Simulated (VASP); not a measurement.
Set up this calculation in VASP 6.6.1, as the native input.

```yaml
Task: single point
Functional: PBEsol
Potentials_or_basis: VASP PAW PBE potentials, release 64 (Be, K_sv, As)
Cutoff: 520 eV
k_mesh: 3 × 3 × 1
Occupations: methfessel-paxton, width 0.15 eV
Spin: no spin polarisation
Dipole_correction: no
Further_INCAR_settings: ALGO = Fast; EDIFF = 1e-06; NBANDS = 56
```

The structure of K7Be2As4 (a cell with a defect) lies in POSCAR:

```
K7Be2As4
1.0
    2.8598198400      4.9533532700     -0.0000009500
   -2.8598198400      4.9533532700     -0.0000009500
    0.0000000000     -6.6044676900     17.3179052700
Be K As
2 7 4
Direct
   -0.0028989768     -0.0010652948     -0.0019800896
   -0.0024647432      0.0001892701      0.4990083883
    0.6196127028      0.6217303187      0.4316354699
    0.2048519535      0.2071776244      0.3095581889
    0.7823837010      0.7858227288      0.1762557562
    0.3749564018      0.3779048393      0.5655077541
    0.6394617221      0.6406002554      0.9614672188
    0.2136462703      0.2151953190      0.8229974229
    0.7894336505      0.7921177356      0.6871016625
    0.0763385409      0.0800908752      0.1173478615
    0.9175800390      0.9195626814      0.3784515300
    0.0775865077      0.0807321604      0.6195600440
    0.9173400191      0.9184935883      0.8784040856
```

The input as run:

INCAR

```
SYSTEM = K7Be2As4
PREC = Accurate ; ENCUT = 520
EDIFF = 1E-6 ; ISMEAR = 1
SIGMA = 0.15 ; LREAL = .False.
LASPH = .True. ; NELM = 100
ALGO = Fast ; ISIF = 2
LWAVE = .False. ; LCHARG = .True.
GGA = PS ; LELF = .True.
LVHAR = .True. ; NBANDS = 56
```

KPOINTS

```
regular mesh
0
Gamma
  3 3 1
  0 0 0
```

Potentials or basis: VASP PAW PBE potentials, release 64 (Be, K_sv, As).

Run with:

```console
$ cat potpaw_PBE.64/Be/POTCAR potpaw_PBE.64/K_sv/POTCAR potpaw_PBE.64/As/POTCAR > POTCAR
$ mpirun -np 1 vasp_std > vasp.out
```

Results of the run:

The pressure is -0.9 GPa, the largest force is 0.039 eV/Å and the band gap on the k mesh is none (metal or under the smearing width).

Caveat: the k mesh is coarse (spacing up to 0.43 Å⁻¹), so the values aren't converged; the PAW data sets were made with another functional, which shifts forces and pressure a little.

It took 12 min on 1 thread of Intel(R) Xeon(R) Platinum 8259CL CPU @ 2.50GHz (Skylake/Cascade Lake), with other jobs on the host, peak memory 0.71 GiB.
